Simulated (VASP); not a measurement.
# CaZn2Sb2 (P-3m1) in VASP: notebook, part 2 of 2

VASP 6.6.1. Earlier steps stand in the parts before.

## Step 3: Relaxation of cell and atoms, BLYP+D3(BJ)

This run uses another cell than the first one, of 25.50 Å³/atom.

INCAR

```
SYSTEM = CaZn2Sb2
PREC = Accurate
ENCUT = 600
EDIFF = 1E-6
ISMEAR = 0
SIGMA = 0.1
LREAL = .False.
LASPH = .True.
NELM = 60
ALGO = Fast
ISIF = 3
LWAVE = .False.
LCHARG = .False.
GGA = B5
ALDAX = 1.0
AGGAX = 1.0
AGGAC = 1.0
ALDAC = 0.0
IVDW = 12
VDW_S6 = 1.0
VDW_S8 = 2.6996
VDW_A1 = 0.4298
VDW_A2 = 4.2359
IBRION = 2
NSW = 80
EDIFFG = -0.005
```

KPOINTS

```
regular mesh
0
Gamma
  9 9 4
  0 0 0
```

POSCAR

```
CaZn2Sb2
1.0
    4.4410000000      0.0000000000      0.0000000000
   -2.2205000000      3.8460188182      0.0000000000
    0.0000000000      0.0000000000      7.4640000000
Ca Zn Sb
1 2 2
Direct
    0.0000000000      0.0000000000      0.0000000000
    0.3333333333      0.6666666667      0.6307000000
    0.6666666667      0.3333333333      0.3693000000
    0.3333333333      0.6666666667      0.2571000000
    0.6666666667      0.3333333333      0.7429000000
```

Potentials or basis: VASP PAW PBE potentials, release 64 (Ca_sv, Zn, Sb).

Launch:

```
cat potpaw_PBE.64/Ca_sv/POTCAR potpaw_PBE.64/Zn/POTCAR potpaw_PBE.64/Sb/POTCAR > POTCAR
mpirun -np 1 vasp_std > vasp.out
```

OUTCAR:

```text
SYSTEM = CaZn2Sb2
   PREC = Accurate
   ENCUT = 600
   EDIFF = 1E-6
   ISMEAR = 0
   LREAL = .False.
   LASPH = .True.
   NELM = 60
   ISIF = 3
   GGA = B5
   IVDW = 12
   IBRION = 2
   NSW = 80
   EDIFFG = -0.005
 IVDW          = 12

 ion  position               nearest neighbor table
   1  0.000  0.000  0.000-   4 3.20   5 3.20   4 3.20   5 3.20   5 3.20   4 3.20
   2  0.333  0.667  0.631-   5 2.70   5 2.70   5 2.70   4 2.79
   3  0.667  0.333  0.369-   4 2.70   4 2.70   4 2.70   5 2.79
   4  0.333  0.667  0.257-   3 2.70   3 2.70   3 2.70   2 2.79   1 3.20   1 3.20   1 3.20
   5  0.667  0.333  0.743-   2 2.70   2 2.70   2 2.70   3 2.79   1 3.20   1 3.20   1 3.20

  LATTYP: Found a hexagonal cell.
 ALAT       =     4.4410000000
 C/A-ratio  =     1.6807025445

  Lattice vectors:

 A1 = (   4.4410000000,   0.0000000000,   0.0000000000)
 A2 = (  -2.2205000000,   3.8460188182,   0.0000000000)
 A3 = (   0.0000000000,   0.0000000000,   7.4640000000)

Analysis of symmetry for initial positions (statically):
=====================================================================
 Subroutine PRICEL returns:
 Original cell was already a primitive cell.

 Routine SETGRP: Setting up the symmetry group for a
 hexagonal supercell.

 Subroutine GETGRP returns: Found 12 space group operations
 (whereof 12 operations were pure point group operations)
 out of a pool of 24 trial point group operations.

The static configuration has the point symmetry D_3d.

Analysis of symmetry for dynamics (positions and initial velocities):
=====================================================================
 Subroutine PRICEL returns:
 Original cell was already a primitive cell.

 Routine SETGRP: Setting up the symmetry group for a
 hexagonal supercell.

 Subroutine GETGRP returns: Found 12 space group operations
 (whereof 12 operations were pure point group operations)
 out of a pool of 24 trial point group operations.

The dynamic configuration has the point symmetry D_3d.

 Subroutine INISYM returns: Found 12 space group operations
 (whereof 12 operations are pure point group operations),
 and found     1 'primitive' translations

----------------------------------------------------------------------------------------
[... 120 lines left out ...]
  volume/ion in A,a.u.               =      25.50       172.06
  Fermi-wavevector in a.u.,A,eV,Ry     =   1.148342  2.170051 17.941847  1.318689
  Thomas-Fermi vector in A             =   2.285017
   LORBIT       =      0    0 simple, 1 ext, 2 COOP (PROOUT), +10 PAW based schemes
   GGA     = B5    functional components
   LHFCALC =     F    Hartree Fock is set to
   AEXX    =    0.0000 exact exchange contribution
   IVDW    =    12    specifies the selected vdW correction
   LEPSILON=     F    determine dielectric tensor
   LRPA    =     F    only Hartree local field effects (RPA)
 conjugate gradient relaxation of ions
 non-spin polarized calculation
 RMM-DIIS sequential band-by-band and
 Gauss-broadening in eV      SIGMA  =   0.10
  energy-cutoff  :      600.00
  volume of cell :      127.49
 maximum number of plane-waves:      4299
   NGX = 17   NGY = 17   NGZ = 29

--------------------------------------- Ionic step        1  -------------------------------------------

 number of electron      43.9999974 magnetization

 Free energy of the ion-electron system (eV)
  ---------------------------------------------------
  ext. energy  EPLUGINS =         0.00000000
  ---------------------------------------------------
  free energy    TOTEN  =       -11.34148319 eV

  energy without entropy =      -11.34065973  energy(sigma->0) =      -11.34107146

 E-fermi :   5.0880     XC(G=0):  -8.9243

 val. band max:        5.0541834181   @ k =   0.0000   0.0000   0.5000
 cond. band min:       5.2322703590   @ k =   0.0000   0.0000   0.0000
 fundamental gap:      0.1780869409
 Fermi energy:         5.0879969250

 k-point     1 :       0.0000    0.0000    0.0000
  band No.  band energies     occupation
      1     -36.5733      2.00000
      2     -17.7308      2.00000
      3     -17.6834      2.00000
      4     -17.6834      2.00000
      5      -5.7891      2.00000
      6      -4.7051      2.00000
[... 809 lines left out ...]
  FREE ENERGIE OF THE ION-ELECTRON SYSTEM (eV)
  ---------------------------------------------------
  free  energy   TOTEN  =       -15.7821442943 eV

  energy  without entropy=      -15.7815387274  energy(sigma->0) =      -15.78184151

[... ionic steps 4 to 19 ...]

--------------------------------------- Ionic step       20  -------------------------------------------

 number of electron      43.9999970 magnetization

------------------------ aborting loop because EDIFF is reached ----------------------------------------
[... 81 lines left out ...]
--------------------------------------- Ionic step       22  -------------------------------------------

 number of electron      43.9999971 magnetization

 Free energy of the ion-electron system (eV)
  ---------------------------------------------------
  ext. energy  EPLUGINS =         0.00000000
  ---------------------------------------------------
  free energy    TOTEN  =       -11.20731821 eV

  energy without entropy =      -11.20652906  energy(sigma->0) =      -11.20692363

 E-fermi :   5.4249     XC(G=0):  -9.0829

 val. band max:        5.3986862057   @ k =   0.0000   0.0000   0.5000
 cond. band min:       5.5550197474   @ k =   0.0000   0.0000   0.0000
 fundamental gap:      0.1563335417
 Fermi energy:         5.4248936079

 k-point     1 :       0.0000    0.0000    0.0000
  band No.  band energies     occupation
      1     -36.1075      2.00000
      2     -17.2886      2.00000
      3     -17.2300      2.00000
      4     -17.2300      2.00000
      5      -5.6455      2.00000
      6      -4.4789      2.00000
[... 723 lines left out ...]
  FREE ENERGIE OF THE ION-ELECTRON SYSTEM (eV)
  ---------------------------------------------------
  free  energy   TOTEN  =       -15.7918263740 eV

  energy  without entropy=      -15.7910372185  energy(sigma->0) =      -15.79143180

 reached required accuracy - stopping structural energy minimisation
```

OSZICAR:

```text
N       E                     dE             d eps       ncg     rms          rms(c)
DAV:   1     0.325566009387E+03    0.32557E+03   -0.21706E+04  2236   0.198E+03
DAV:   2     0.114038157541E+02   -0.31416E+03   -0.31048E+03  2278   0.416E+02
DAV:   3    -0.110984228851E+02   -0.22502E+02   -0.22096E+02  2682   0.117E+02
[... 177 lines left out ...]
RMM:   4    -0.112066352036E+02    0.95678E-06   -0.69974E-06  2179   0.218E-02
  21 F= -.15791826E+02 E0= -.15791434E+02  d E =-.900925E-04
       N       E                     dE             d eps       ncg     rms          rms(c)
DAV:   1    -0.112073230075E+02   -0.68685E-03   -0.73007E-03  2364   0.524E-01    0.182E-02
RMM:   2    -0.112073191191E+02    0.38883E-05   -0.31250E-05  2346   0.532E-02    0.821E-03
RMM:   3    -0.112073182116E+02    0.90747E-06   -0.39890E-06  1771   0.158E-02
  22 F= -.15791826E+02 E0= -.15791432E+02  d E =-.902731E-04
```

Wall time 25 min (1 thread of Intel Xeon Platinum 8488C (Sapphire Rapids), shared host); peak memory 0.44 GiB.

What came out:

```
Free energy                           : -15.7918 eV
Relaxed volume                        : 24.60 Å³/atom
Relaxed cell                          : a = 4.415 Å, b = 4.415 Å, c = 7.286 Å, α = 90.00°, β = 90.00°, γ = 120.00°
Space group after relaxing (to 0.1 Å) : P-3m1 (No. 164)
Energy gained by relaxing             : 6.5 meV/atom
Ionic steps                           : 22
Pressure after relaxing               : 0.0 GPa
Largest force after relaxing          : 0.005 eV/Å
Band gap on the k mesh                : zero (bands 22 and 23 overlap by 0.20 eV)
Dispersion energy per atom            : -0.917 eV
```

Forces in eV/Å, atoms in the order of the input:
```
Ca   0.000  0.000  0.000
Zn   0.000  0.000 -0.004
Zn   0.000  0.000  0.004
Sb   0.000  0.000  0.005
Sb   0.000  0.000 -0.005
```

Step by step:
```tsv
step	energy change (eV)	largest force (eV/Å)	pressure (GPa)	volume (Å³)
1	0.0000	0.2027	-1.47	127.49
2	-0.0230	0.2354	0.16	123.23
3	-0.0231	0.2365	0.26	123.08
4	-0.0291	0.1350	0.15	122.98
5	-0.0324	0.0064	0.06	122.84
6	-0.0324	0.0183	0.04	122.83
7	-0.0326	0.0124	0.04	122.96
8	-0.0326	0.0164	-0.03	123.01
9	-0.0326	0.0151	-0.03	122.99
10	-0.0326	0.0142	0.02	122.98
11	-0.0326	0.0144	-0.02	122.99
12	-0.0327	0.0117	-0.03	122.92
13	-0.0326	0.0107	0.11	122.71
14	-0.0327	0.0122	0.08	122.83
15	-0.0327	0.0124	0.08	122.86
16	-0.0327	0.0130	0.07	122.89
17	-0.0327	0.0136	0.04	122.90
18	-0.0327	0.0100	0.03	122.92
19	-0.0327	0.0044	0.05	122.96
20	-0.0327	0.0065	-0.03	123.04
21	-0.0327	0.0037	0.05	123.00
22	-0.0327	0.0047	0.00	123.01
```

Final structure:
```yaml
crystal:
  lattice:
    - [4.41523, 0.00000, 0.00000]
    - [-2.20761, 3.82370, 0.00000]
    - [0.00000, 0.00000, 7.28644]
  atoms:
    - { symbol: Ca, position: [0.00000, 0.00000, 0.00000] }
    - { symbol: Zn, position: [0.33333, 0.66667, 0.63301] }
    - { symbol: Zn, position: [0.66667, 0.33333, 0.36699] }
    - { symbol: Sb, position: [0.33333, 0.66667, 0.25140] }
    - { symbol: Sb, position: [0.66667, 0.33333, 0.74860] }
```

Caveat: semilocal functionals underestimate gaps, and a narrow one can read as zero; the PAW data sets were made with another functional, which shifts forces and pressure a little; spin-orbit coupling is left out, which moves the levels of the heavy elements.

The gap in the log of VASP goes by the Fermi energy; the results here count the filled bands.